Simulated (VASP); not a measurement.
# LiBH4 (P1) in VASP: molecular dynamics with r2SCAN+D3(BJ)

Aim: the molecular dynamics of LiBH4 with r2SCAN+D3(BJ).

Program: VASP 6.6.1. These are calculated values, not measurements. Logs are shortened: lines on timing, memory, paths and dates and some standing lists are left out, and cuts for length are marked.

### Step 1. The cell of the first run

The typed cell holds 24 atoms: a = 5.398 Å, b = 7.608 Å, c = 7.608 Å, α = 41.68°, β = 69.22°, γ = 69.22°.

### Step 2. Molecular dynamics, r2SCAN+D3(BJ)

POSCAR reads:

```
LiBH4
1.0
    0.0000000000      0.0000000000      5.3977380000
    6.5783880000     -2.7065700000      2.6988690000
    6.5783880000      2.7065700000      2.6988690000
Li B H
4 4 16
Direct
    0.0559877100     -0.0397480600      0.0193305700
    0.7287127100      0.2738436800      0.2276033000
    0.5386324300      0.4692117300      0.4945705200
    0.2865229400      0.7408070000      0.7447297200
    0.1472865800      0.8827231000      0.3513319000
    0.8475701500      0.6386785900      0.1369674900
    0.6111685500      0.3943170700      0.8640373000
    0.3575358100      0.1069164300      0.6608880500
    0.3506847600      0.8181334000      0.4250048900
    0.0377052500      0.7338567100     -0.0182270100
    0.5205907700      0.2296868800      0.9378071400
    0.1680633200      0.2461496700      0.6610496700
    0.4719355900      0.4437547800     -0.0141829000
    0.3298379300      0.1210492700      0.5008483000
    0.1523602000      0.1019397400      0.1351660700
    0.9179718100      0.4432081500      0.3535079100
    0.8241878300      0.3078003000      0.9359191800
    0.5794581100      0.1396352700      0.6217462800
    0.1456606000      0.7040799300      0.3785132500
    0.6675824500      0.7936633100      0.1183081300
    0.9230292200      0.9069529100      0.4567344800
    0.7714134300      0.6105964000      1.0259487500
    0.6241613100      0.6018135300      0.6362120500
    0.3686277900      0.8780862400      0.8734665100
```

INCAR.step1 reads:

```
  PREC = Accurate
  ENCUT = 520
  ISMEAR = -1
  SIGMA = 0.05
  LREAL = Auto
  LASPH = T
  NELM = 100
  NBANDS = 38
  ISYM = 0
  GGA = PE
  ALGO = Normal
  EDIFF = 1E-4
  LWAVE = T
  LCHARG = F
```

INCAR.step2 reads:

```
  PREC = Accurate
  ENCUT = 520
  EDIFF = 1E-5
  ISMEAR = -1
  SIGMA = 0.05
  LREAL = Auto
  LASPH = T
  NELM = 100
  ALGO = Normal
  ISIF = 2
  LWAVE = F
  LCHARG = T
  METAGGA = R2SCAN
  LMIXTAU = T
  IVDW = 12
  VDW_S6 = 1.0
  VDW_S8 = 0.78981345
  VDW_A1 = 0.49484001
  VDW_A2 = 5.73083694
  NBANDS = 38
  IBRION = 0
  NSW = 40
  POTIM = 0.5
  TEBEG = 800.0
  TEEND = 800.0
  ISYM = 0
  NELMIN = 4
  RANDOM_SEED = 684580 0 0
  MDALGO = 2
  SMASS = 0
  ISTART = 1
```

KPOINTS reads:

```
Automatic mesh
0
Gamma
  2 2 2
```

Potentials or basis: VASP PAW PBE potentials, release 64 (Li_sv, B, H).

Started as:

```console
cat potpaw_PBE.64/Li_sv/POTCAR potpaw_PBE.64/B/POTCAR potpaw_PBE.64/H/POTCAR > POTCAR
cp INCAR.step1 INCAR
mpirun -np 1 vasp_std > vasp.out
cp INCAR.step2 INCAR
mpirun -np 1 vasp_std > vasp.out
```

OUTCAR:

```text
PREC = Accurate
   ENCUT = 520
   EDIFF = 1E-5
   ISMEAR = -1
   LREAL = Auto
   LASPH = T
   NELM = 100
   ISIF = 2
   METAGGA = R2SCAN
   IVDW = 12
   IBRION = 0
   NSW = 40
   POTIM = 0.5
   TEBEG = 800.0
   ISYM = 0
   NELMIN = 4
   ISTART = 1
 IVDW          = 12

 ion  position               nearest neighbor table
   1  0.056  0.960  0.019-   8 2.22   5 2.33
   2  0.729  0.274  0.228-
   3  0.539  0.469  0.495-   6 2.22
   4  0.287  0.741  0.745-  13 1.73   7 2.26
   5  0.147  0.883  0.351-  15 1.18   9 1.18  19 1.22  21 1.23   1 2.33
   6  0.848  0.639  0.137-  10 1.17  20 1.18  16 1.21  22 1.23   3 2.22
   7  0.611  0.394  0.864-  11 1.15  13 1.18  23 1.19  17 1.19   4 2.26
   8  0.358  0.107  0.661-  12 1.18  18 1.20  14 1.20  24 1.20   1 2.22
   9  0.351  0.818  0.425-   5 1.18
  10  0.038  0.734  0.982-   6 1.17
  11  0.521  0.230  0.938-   7 1.15
  12  0.168  0.246  0.661-   8 1.18
  13  0.472  0.444  0.986-   7 1.18   4 1.73
  14  0.330  0.121  0.501-   8 1.20
  15  0.152  0.102  0.135-   5 1.18
  16  0.918  0.443  0.354-   6 1.21
  17  0.824  0.308  0.936-   7 1.19
  18  0.579  0.140  0.622-   8 1.20
  19  0.146  0.704  0.379-   5 1.22
  20  0.668  0.794  0.118-   6 1.18
  21  0.923  0.907  0.457-   5 1.23
  22  0.771  0.611  0.026-   6 1.23
  23  0.624  0.602  0.636-   7 1.19
  24  0.369  0.878  0.873-   8 1.20

IMPORTANT INFORMATION: All symmetrisations will be switched off!
NOSYMM: (Re-)initialisation of all symmetry stuff for point group C_1.

----------------------------------------------------------------------------------------

                                     Primitive cell

  volume of cell :     192.2120

  direct lattice vectors                    reciprocal lattice vectors
     0.000000000  0.000000000  5.397738000    -0.076006462  0.000000000  0.185262790
     6.578388000 -2.706570000  2.698869000     0.076006462 -0.184735662  0.000000000
     6.578388000  2.706570000  2.698869000     0.076006462  0.184735662  0.000000000

  length of vectors
     5.397738000  7.608193197  7.608193197     0.200248055  0.199760474  0.199760474

  position of ions in fractional coordinates (direct lattice)
     0.055987710  0.960251940  0.019330570
     0.728712710  0.273843680  0.227603300
     0.538632430  0.469211730  0.494570520
     0.286522940  0.740807000  0.744729720
     0.147286580  0.882723100  0.351331900
     0.847570150  0.638678590  0.136967490
[... 16 lines left out ...]
     0.624161310  0.601813530  0.636212050
     0.368627790  0.878086240  0.873466510

  ion indices of the primitive-cell ions
   primitive index   ion index
                 1           1
                 2           2
                 3           3
                 4           4
                 5           5
                 6           6
[... 16 lines left out ...]
                23          23
                24          24

----------------------------------------------------------------------------------------

 KPOINTS: Automatic mesh

Automatic generation of k-mesh.
 Grid dimensions read from file:
 generate k-points for:    2    2    2

 Generating k-lattice:

  Cartesian coordinates                     Fractional coordinates (reciprocal lattice)
    -0.038003231  0.000000000  0.092631395     0.500000000 -0.000000000 -0.000000000
     0.038003231 -0.092367831  0.000000000     0.000000000  0.500000000  0.000000000
     0.038003231  0.092367831  0.000000000     0.000000000  0.000000000  0.500000000

  Length of vectors
     0.100124028  0.099880237  0.099880237

  Shift w.r.t. Gamma in fractional coordinates (k-lattice)
     0.000000000  0.000000000  0.000000000

 Subroutine IBZKPT returns following result:
 ===========================================

 Found      8 irreducible k-points:

 Following reciprocal coordinates:
            Coordinates               Weight
  0.000000  0.000000  0.000000      1.000000
  0.500000  0.000000  0.000000      1.000000
  0.500000  0.500000  0.500000      1.000000
  0.000000  0.500000  0.000000      1.000000
  0.000000  0.000000  0.500000      1.000000
  0.500000  0.500000  0.000000      1.000000
  0.500000  0.000000  0.500000      1.000000
  0.000000  0.500000  0.500000      1.000000
   k-points           NKPTS =      8   k-points in BZ     NKDIM =      8   number of bands    NBANDS=     38
   number of dos      NEDOS =    301   number of ions     NIONS =     24
   total plane-waves  NPLWV = 144000
   dimension x,y,z NGX =    40 NGY =   60 NGZ =   60
   dimension x,y,z NGXF=    80 NGYF=  120 NGZF=  120
   ions per type =               4   4  16
   NGX,Y,Z   is equivalent  to a cutoff of  12.32, 13.11, 13.11 a.u.
   NGXF,Y,Z  is equivalent  to a cutoff of  24.64, 26.22, 26.22 a.u.
 SYSTEM =  unknown system
   PREC   = accura    normal or accurate (medium, high low for compatibility)
   ISTART =      1    job   : 0-new  1-cont  2-samecut
   ICHARG =      0    charge: 1-file 2-atom 10-const
   ISPIN  =      1    spin polarized calculation?
   LNONCOLLINEAR =      F non collinear calculations
   LSORBIT =      F    spin-orbit coupling
   LASPH  =      T    aspherical Exc in radial PAW
   ENCUT  =  520.0 eV  38.22 Ry    6.18 a.u.  10.04 14.15 14.15*2*pi/ulx,y,z
   NELM   =    100;   NELMIN=  4; NELMDL=  0     # of ELM steps
   EDIFF  = 0.1E-04   stopping-criterion for ELM
   LREAL  =      T    real-space projection
   EDIFFG = 0.1E-03   stopping-criterion for IOM
   NSW    =     40    number of steps for IOM
   IBRION =      0    ionic relax: 0-MD 1-quasi-New 2-CG
   NFREE  =      0    steps in history (QN), initial steepest desc. (CG)
   ISIF   =      2    stress and relaxation
   ISYM   =      0    0-nonsym 1-usesym 2-fastsym
   POTIM  = 0.5000    time-step for ionic-motion
   TEBEG  =  800.0;   TEEND  = 800.0 temperature during run
   PSTRESS=    0.0 pullay stress
   NELECT =      40.0000    total number of electrons
   NUPDOWN=      -1.0000    fix difference up-down
   EMIN   =  10.00;   EMAX   =-10.00  energy-range for DOS
   EFERMI =   0.00;   METHOD = LEGACY
   ISMEAR =    -1;   SIGMA  =   0.05  broadening in eV -4-tet -1-fermi 0-gaus
   EFERMI_NEDOS =   21; number of points for ismear=-14 and -15
   IALGO  =     38    algorithm
   IMIX   =      4    mixing-type and parameters
     AMIX     =   0.40;   BMIX     =  1.00
     AMIX_MAG =   1.60;   BMIX_MAG =  1.00
  volume/ion in A,a.u.               =       8.01        54.05
  Fermi-wavevector in a.u.,A,eV,Ry     =   0.970141  1.833300 12.805431  0.941173
  Thomas-Fermi vector in A             =   2.100251
   LORBIT       =      0    0 simple, 1 ext, 2 COOP (PROOUT), +10 PAW based schemes
   METAGGA = R2SCAN    functional components
   LHFCALC =     F    Hartree Fock is set to
   AEXX    =    0.0000 exact exchange contribution
   IVDW    =    12    specifies the selected vdW correction
   LEPSILON=     F    determine dielectric tensor
   LRPA    =     F    only Hartree local field effects (RPA)
 molecular dynamics for ions
 non-spin polarized calculation
  energy-cutoff  :      520.00
  volume of cell :      192.21
 maximum number of plane-waves:      5186
   NGX = 21   NGY = 29   NGZ = 29

--------------------------------------- Ionic step        1  -------------------------------------------

 number of electron      40.0000002 magnetization

 Free energy of the ion-electron system (eV)
  ---------------------------------------------------
  ext. energy  EPLUGINS =         0.00000000
  ---------------------------------------------------
  free energy    TOTEN  =      -101.56589838 eV

  energy without entropy =     -101.56589838  energy(sigma->0) =     -101.56589838

------------------------ aborting loop because EDIFF is reached ----------------------------------------

 Edisp (eV)   -0.95144

 E8    (eV) :    -0.2122

  FORCE on cell =-STRESS in cart. coord.  units (eV):
  Direction    XX          YY          ZZ          XY          YZ          ZX
  --------------------------------------------------------------------------------------
  -------------------------------------------------------------------------------------
  Total       2.57609     4.90382     4.77756     0.26841    -1.71452     0.20254
  in kB      21.47290    40.87565    39.82318     2.23734   -14.29133     1.68830
  external pressure =       34.06 kB  Pullay stress =        0.00 kB
[... 189 lines left out ...]
  ENERGY OF THE ELECTRON-ION-THERMOSTAT SYSTEM (eV)
  ---------------------------------------------------
% ion-electron   TOTEN  =      -102.429811  see above
  kinetic energy EKIN   =         2.292396
  kin. lattice  EKIN_LAT=         0.000000  (temperature  771.07 K)
  nose potential ES     =        -0.000452
  nose kinetic   EPS    =         0.000009
  ---------------------------------------------------
  total energy   ETOTAL =      -100.137858 eV

[... ionic steps 4 to 37 ...]

--------------------------------------- Ionic step       38  -------------------------------------------

 number of electron      40.0000000 magnetization

------------------------ aborting loop because EDIFF is reached ----------------------------------------

 Edisp (eV)   -0.95192

 E8    (eV) :    -0.2121
[... 125 lines left out ...]
  ENERGY OF THE ELECTRON-ION-THERMOSTAT SYSTEM (eV)
  ---------------------------------------------------
% ion-electron   TOTEN  =      -101.926269  see above
  kinetic energy EKIN   =         1.766661
  kin. lattice  EKIN_LAT=         0.000000  (temperature  594.24 K)
  nose potential ES     =         0.017995
  nose kinetic   EPS    =         0.003553
  ---------------------------------------------------
  total energy   ETOTAL =      -100.138061 eV

--------------------------------------- Ionic step       40  -------------------------------------------

 number of electron      40.0000002 magnetization

 Free energy of the ion-electron system (eV)
  ---------------------------------------------------
  ext. energy  EPLUGINS =         0.00000000
  ---------------------------------------------------
  free energy    TOTEN  =      -101.02369039 eV

  energy without entropy =     -101.02369039  energy(sigma->0) =     -101.02369039

 E-fermi :  -0.9779     XC(G=0):  -8.2402

 val. band max:       -2.2592219214   @ k =   0.0000   0.0000   0.0000
 cond. band min:       2.5370819746   @ k =   0.0000   0.5000   0.5000
 fundamental gap:      4.7963038960
 Fermi energy:        -0.9779169814

 k-point     1 :       0.0000    0.0000    0.0000
  band No.  band energies     occupation
      1     -48.1640      2.00000
      2     -47.6427      2.00000
      3     -47.6254      2.00000
      4     -47.4937      2.00000
      5     -10.8048      2.00000
      6      -9.7138      2.00000
[... 269 lines left out ...]
     31       7.7529      0.00000
     32       8.0135      0.00000
 [bands above 32 left out]

------------------------ aborting loop because EDIFF is reached ----------------------------------------

 Edisp (eV)   -0.95169

 E8    (eV) :    -0.2121

  FORCE on cell =-STRESS in cart. coord.  units (eV):
  Direction    XX          YY          ZZ          XY          YZ          ZX
  --------------------------------------------------------------------------------------
  -------------------------------------------------------------------------------------
  Total      -4.02515    -2.82088    -1.77120    -2.09405     2.26969     1.09722
  in kB     -33.55154   -23.51333   -14.76377   -17.45489    18.91897     9.14581
  external pressure =      -23.94 kB  Pullay stress =        0.00 kB
[... 45 lines left out ...]
  ENERGY OF THE ELECTRON-ION-THERMOSTAT SYSTEM (eV)
  ---------------------------------------------------
% ion-electron   TOTEN  =      -101.975379  see above
  kinetic energy EKIN   =         1.805535
  kin. lattice  EKIN_LAT=         0.000000  (temperature  607.31 K)
  nose potential ES     =         0.031124
  nose kinetic   EPS    =         0.000290
  ---------------------------------------------------
  total energy   ETOTAL =      -100.138430 eV
```

Wall time 79 min (1 thread of AMD EPYC 9R45 (Zen 5), shared host); peak memory 0.52 GiB.

What came out:

| Item | Value |
| --- | --- |
| Dispersion energy per atom | -0.040 eV |

The path:
| step | potential energy change (eV) | largest force (eV/Å) | pressure (GPa) | volume (Å³) | temperature (K) |
| --- | --- | --- | --- | --- | --- |
| 1 | 0.0000 | 1.5822 | 3.41 | 192.21 | 800 |
| 2 | 0.0244 | 1.7813 | 2.89 | 192.21 | 792 |
| 3 | 0.0875 | 1.8774 | 2.28 | 192.21 | 771 |
| 4 | 0.1782 | 2.0607 | 1.65 | 192.21 | 742 |
| 5 | 0.2823 | 2.2293 | 0.98 | 192.21 | 709 |
| 6 | 0.3858 | 2.3683 | 0.32 | 192.21 | 678 |
| 7 | 0.4776 | 2.4378 | -0.33 | 192.21 | 654 |
| 8 | 0.5489 | 2.4763 | -0.93 | 192.21 | 639 |
| 9 | 0.5938 | 2.5051 | -1.44 | 192.21 | 635 |
| 10 | 0.6095 | 2.4767 | -1.87 | 192.21 | 645 |
| 11 | 0.5960 | 2.3869 | -2.19 | 192.21 | 668 |
| 12 | 0.5564 | 2.2327 | -2.36 | 192.21 | 704 |
| 13 | 0.4971 | 2.0029 | -2.34 | 192.21 | 749 |
| 14 | 0.4266 | 1.7835 | -2.13 | 192.21 | 801 |
| 15 | 0.3573 | 1.9724 | -1.74 | 192.21 | 854 |
| 16 | 0.3048 | 2.1627 | -1.14 | 192.21 | 902 |
| 17 | 0.2840 | 2.3378 | -0.37 | 192.21 | 938 |
| 18 | 0.3045 | 2.6401 | 0.56 | 192.21 | 957 |
| 19 | 0.3648 | 2.9831 | 1.54 | 192.21 | 958 |
| 20 | 0.4474 | 3.2728 | 2.54 | 192.21 | 948 |
| 21 | 0.5238 | 3.6446 | 3.43 | 192.21 | 935 |
| 22 | 0.5618 | 4.0134 | 4.16 | 192.21 | 931 |
| 23 | 0.5419 | 3.9709 | 4.65 | 192.21 | 942 |
| 24 | 0.4662 | 3.5283 | 4.88 | 192.21 | 967 |
| 25 | 0.3594 | 2.7953 | 4.85 | 192.21 | 996 |
| 26 | 0.2571 | 2.0166 | 4.62 | 192.21 | 1019 |
| 27 | 0.1883 | 1.5396 | 4.21 | 192.21 | 1023 |
| 28 | 0.1668 | 1.9958 | 3.70 | 192.21 | 1005 |
| 29 | 0.1923 | 2.4406 | 3.10 | 192.21 | 965 |
| 30 | 0.2530 | 2.7413 | 2.44 | 192.21 | 911 |
| 31 | 0.3344 | 2.8718 | 1.75 | 192.21 | 848 |
| 32 | 0.4221 | 2.8405 | 1.04 | 192.21 | 785 |
| 33 | 0.5048 | 3.1557 | 0.33 | 192.21 | 726 |
| 34 | 0.5727 | 3.3809 | -0.35 | 192.21 | 676 |
| 35 | 0.6206 | 3.4677 | -0.97 | 192.21 | 636 |
| 36 | 0.6460 | 3.4280 | -1.51 | 192.21 | 609 |
| 37 | 0.6483 | 3.2849 | -1.95 | 192.21 | 593 |
| 38 | 0.6286 | 3.0635 | -2.26 | 192.21 | 589 |
| 39 | 0.5911 | 2.7883 | -2.41 | 192.21 | 594 |
| 40 | 0.5420 | 2.4776 | -2.39 | 192.21 | 607 |

Caveat: the k points lie up to 0.63 Å⁻¹ apart; the cutoff is under 1.25 times the usual one of these potentials, so pressure, stress and relaxed cells hold a basis-set (Pulay) error; the PAW data sets were made with another functional, which shifts forces and pressure a little.
